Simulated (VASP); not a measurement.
# BeHg2 (P6/mmm) in VASP: single point with PBE

Aim: the single point of BeHg2 with PBE.

Everything below comes from runs of VASP 6.6.1. Logs are shortened: lines on timing, memory, paths and dates and some standing lists are left out, and cuts for length are marked.

**1. The cell of the first run**

The structure is hexagonal, space group P6/mmm (No. 191). The conventional cell has a = 4.578 Å, b = 4.578 Å, c = 3.313 Å, α = 90.00°, β = 90.00°, γ = 120.00°. Around Be (site symmetry 6/mmm) lie 12 Hg at 3.12 Å and 2 Be at 3.31 Å. Hg (site symmetry -6m2) has 3 Hg at 2.64 Å as nearest neighbours.

The cell comes from a database or a generator and needn't be the stable form of this composition.

**2. Single point, PBE (Ca replaced by Be, lengths x 0.891, strained and moved within the space group)**

File INCAR:

```
  PREC = Accurate
  ENCUT = 520
  EDIFF = 1E-6
  ISMEAR = 0
  SIGMA = 0.1
  LREAL = F
  LASPH = T
  NELM = 100
  ALGO = Normal
  ISIF = 2
  LWAVE = F
  LCHARG = F
  GGA = PE
  NBANDS = 20
```

File KPOINTS:

```
Automatic mesh
0
Gamma
  12 12 12
```

File POSCAR:

```
BeHg2
1.0
    4.5782418235      0.0000000000      0.0000000000
   -2.2891209117      3.9648737238      0.0000000000
    0.0000000000      0.0000000000      3.3127634483
Be Hg
1 2
Direct
    0.0000000000      0.0000000000      0.0000000000
    0.3333333300      0.6666666700      0.5000000000
    0.6666666700      0.3333333300      0.5000000000
```

Potentials or basis: VASP PAW PBE potentials, release 64 (Be, Hg).

Run with:

```
$ cat potpaw_PBE.64/Be/POTCAR potpaw_PBE.64/Hg/POTCAR > POTCAR
$ mpirun -np 1 vasp_std > vasp.out
```

OUTCAR:

```text
PREC = Accurate
   ENCUT = 520
   EDIFF = 1E-6
   ISMEAR = 0
   LREAL = F
   LASPH = T
   NELM = 100
   ISIF = 2
   GGA = PE

 ion  position               nearest neighbor table
   1  0.000  0.000  0.000-   2 3.12   3 3.12   2 3.12   3 3.12   2 3.12   2 3.12   3 3.12   3 3.12
                             3 3.12   3 3.12   2 3.12   2 3.12
   2  0.333  0.667  0.500-   3 2.64   3 2.64   3 2.64   1 3.12   1 3.12   1 3.12   1 3.12   1 3.12
                             1 3.12
   3  0.667  0.333  0.500-   2 2.64   2 2.64   2 2.64   1 3.12   1 3.12   1 3.12   1 3.12   1 3.12
                             1 3.12

  LATTYP: Found a hexagonal cell.
 ALAT       =     4.5782418235
 C/A-ratio  =     0.7235885687

  Lattice vectors:

 A1 = (   4.5782418235,   0.0000000000,   0.0000000000)
 A2 = (  -2.2891209117,   3.9648737238,   0.0000000000)
 A3 = (   0.0000000000,   0.0000000000,   3.3127634483)

Analysis of symmetry for initial positions (statically):
=====================================================================
 Subroutine PRICEL returns:
 Original cell was already a primitive cell.

 Routine SETGRP: Setting up the symmetry group for a
 hexagonal supercell.

 Subroutine GETGRP returns: Found 24 space group operations
 (whereof 24 operations were pure point group operations)
 out of a pool of 24 trial point group operations.

The static configuration has the point symmetry D_6h.

Analysis of symmetry for dynamics (positions and initial velocities):
=====================================================================
 Subroutine PRICEL returns:
 Original cell was already a primitive cell.

 Routine SETGRP: Setting up the symmetry group for a
 hexagonal supercell.

 Subroutine GETGRP returns: Found 24 space group operations
 (whereof 24 operations were pure point group operations)
 out of a pool of 24 trial point group operations.

The dynamic configuration has the point symmetry D_6h.

 Subroutine INISYM returns: Found 24 space group operations
 (whereof 24 operations are pure point group operations),
 and found     1 'primitive' translations

----------------------------------------------------------------------------------------

                                     Primitive cell

  volume of cell :      60.1338

  direct lattice vectors                    reciprocal lattice vectors
     4.578241823  0.000000000  0.000000000     0.218424460  0.126107421  0.000000000
[... 82 lines left out ...]
   ISPIN  =      1    spin polarized calculation?
   LNONCOLLINEAR =      F non collinear calculations
   LSORBIT =      F    spin-orbit coupling
   LASPH  =      T    aspherical Exc in radial PAW
   ENCUT  =  520.0 eV  38.22 Ry    6.18 a.u.   8.51  8.51  6.16*2*pi/ulx,y,z
   NELM   =    100;   NELMIN=  2; NELMDL= -5     # of ELM steps
   EDIFF  = 0.1E-05   stopping-criterion for ELM
   LREAL  =      F    real-space projection
   EDIFFG = 0.1E-04   stopping-criterion for IOM
   NSW    =      0    number of steps for IOM
   IBRION =     -1    ionic relax: 0-MD 1-quasi-New 2-CG
   NFREE  =      0    steps in history (QN), initial steepest desc. (CG)
   ISIF   =      2    stress and relaxation
   ISYM   =      2    0-nonsym 1-usesym 2-fastsym
   POTIM  = 0.5000    time-step for ionic-motion
   TEBEG  =    0.0;   TEEND  =   0.0 temperature during run
   PSTRESS=    0.0 pullay stress
   NELECT =      26.0000    total number of electrons
   NUPDOWN=      -1.0000    fix difference up-down
   EMIN   =  10.00;   EMAX   =-10.00  energy-range for DOS
   EFERMI =   0.00;   METHOD = LEGACY
   ISMEAR =     0;   SIGMA  =   0.10  broadening in eV -4-tet -1-fermi 0-gaus
   EFERMI_NEDOS =   21; number of points for ismear=-14 and -15
   IALGO  =     38    algorithm
   IMIX   =      4    mixing-type and parameters
     AMIX     =   0.40;   BMIX     =  1.00
     AMIX_MAG =   1.60;   BMIX_MAG =  1.00
  volume/ion in A,a.u.               =      20.04       135.27
  Fermi-wavevector in a.u.,A,eV,Ry     =   1.237922  2.339332 20.850243  1.532450
  Thomas-Fermi vector in A             =   2.372468
   LORBIT       =      0    0 simple, 1 ext, 2 COOP (PROOUT), +10 PAW based schemes
   GGA     = PE    functional components
   LHFCALC =     F    Hartree Fock is set to
   AEXX    =    0.0000 exact exchange contribution
   IVDW    =     0    specifies the selected vdW correction
   LEPSILON=     F    determine dielectric tensor
   LRPA    =     F    only Hartree local field effects (RPA)
 non-spin polarized calculation
 Gauss-broadening in eV      SIGMA  =   0.10
  energy-cutoff  :      520.00
  volume of cell :       60.13
 maximum number of plane-waves:      1650
 NGX is ok and might be reduce to    36
   NGX = 17   NGY = 17   NGZ = 13

 number of electron      26.0000004 magnetization

 Free energy of the ion-electron system (eV)
  ---------------------------------------------------
  ext. energy  EPLUGINS =         0.00000000
  ---------------------------------------------------
  free energy    TOTEN  =        -1.62842799 eV

  energy without entropy =       -1.62425818  energy(sigma->0) =       -1.62634308

 E-fermi :   3.4633     XC(G=0): -10.4902

 val. band max:        3.4514763740   @ k =   0.4167   0.0000   0.3333
 cond. band min:       3.4644759492   @ k =   0.0833   0.0833   0.1667
 fundamental gap:      0.0129995752
 Fermi energy:         3.4633041592

 k-point     1 :       0.0000    0.0000    0.0000
  band No.  band energies     occupation
      1      -6.4483      2.00000
      2      -4.9849      2.00000
      3      -4.5988      2.00000
      4      -4.5988      2.00000
      5      -4.2281      2.00000
      6      -4.2281      2.00000
[... 541 lines left out ...]
     19      12.7147      0.00000
     20      13.3537      0.00000

 [... further k-points ...]
[... 5 lines left out ...]
  --------------------------------------------------------------------------------------
  -------------------------------------------------------------------------------------
  Total        3.4023798      3.4023798     -1.3240641      0.0000000      0.0000000      0.0000000
  in kB       90.6514722     90.6514722    -35.2777656      0.0000000      0.0000000      0.0000000
  external PRESSURE =      48.6750596 kB  Pullay stress =       0.0000000 kB

 VOLUME and BASIS-vectors are now :
 -----------------------------------------------------------------------------
  energy-cutoff  :      520.00
  volume of cell :       60.13
      direct lattice vectors                 reciprocal lattice vectors
     4.578241823  0.000000000  0.000000000     0.218424460  0.126107421  0.000000000
    -2.289120912  3.964873724  0.000000000     0.000000000  0.252214842  0.000000000
     0.000000000  0.000000000  3.312763448     0.000000000  0.000000000  0.301862785

 POSITION                                       TOTAL-FORCE (eV/Angst)
 -----------------------------------------------------------------------------------
      0.00000      0.00000      0.00000        -0.000000      0.000000      0.000000
     -0.00000      2.64325      1.65638        -0.000000     -0.000000      0.000000
      2.28912      1.32162      1.65638         0.000000      0.000000      0.000000
 -----------------------------------------------------------------------------------
    total drift:                                0.000000      0.000000      0.000000

  FREE ENERGIE OF THE ION-ELECTRON SYSTEM (eV)
  ---------------------------------------------------
  free  energy   TOTEN  =        -1.6284279924 eV

  energy  without entropy=       -1.6242581754  energy(sigma->0) =       -1.62634308
```

OSZICAR:

```text
N       E                     dE             d eps       ncg     rms          rms(c)
DAV:   1     0.185338747273E+03    0.18534E+03   -0.13159E+04  5320   0.123E+03
DAV:   2     0.318031183079E+01   -0.18216E+03   -0.17342E+03  5664   0.309E+02
DAV:   3    -0.188936602159E+01   -0.50697E+01   -0.50465E+01  6476   0.564E+01
DAV:   4    -0.190172964461E+01   -0.12364E-01   -0.12361E-01  5676   0.277E+00
DAV:   5    -0.190175161476E+01   -0.21970E-04   -0.21970E-04  6180   0.121E-01    0.945E+00
DAV:   6    -0.164202712157E+01    0.25972E+00   -0.73259E-01  6548   0.855E+00    0.702E+00
DAV:   7    -0.163016763127E+01    0.11859E-01   -0.66498E-02  5752   0.187E+00    0.300E+00
DAV:   8    -0.162834247048E+01    0.18252E-02   -0.76654E-03  5484   0.919E-01    0.120E-01
DAV:   9    -0.162837249817E+01   -0.30028E-04   -0.22015E-04  6004   0.153E-01    0.369E-02
DAV:  10    -0.162842598160E+01   -0.53483E-04   -0.58933E-05  5628   0.623E-02    0.104E-02
DAV:  11    -0.162842809216E+01   -0.21106E-05   -0.71285E-06  6108   0.264E-02    0.411E-03
DAV:  12    -0.162842799241E+01    0.99750E-07   -0.50727E-07  3088   0.583E-03
   1 F= -.16284280E+01 E0= -.16263431E+01  d E =-.416982E-02
```

Wall time 2 min (1 thread of AMD EPYC 7R43 (Zen 3), shared host); peak memory 0.25 GiB.

Results:

* Free energy: -1.6284 eV
* Pressure: 4.9 GPa
* Band gap on the k mesh: none (metal or under the smearing width)

The run has no spin-orbit coupling, so splittings on Hg are missing.
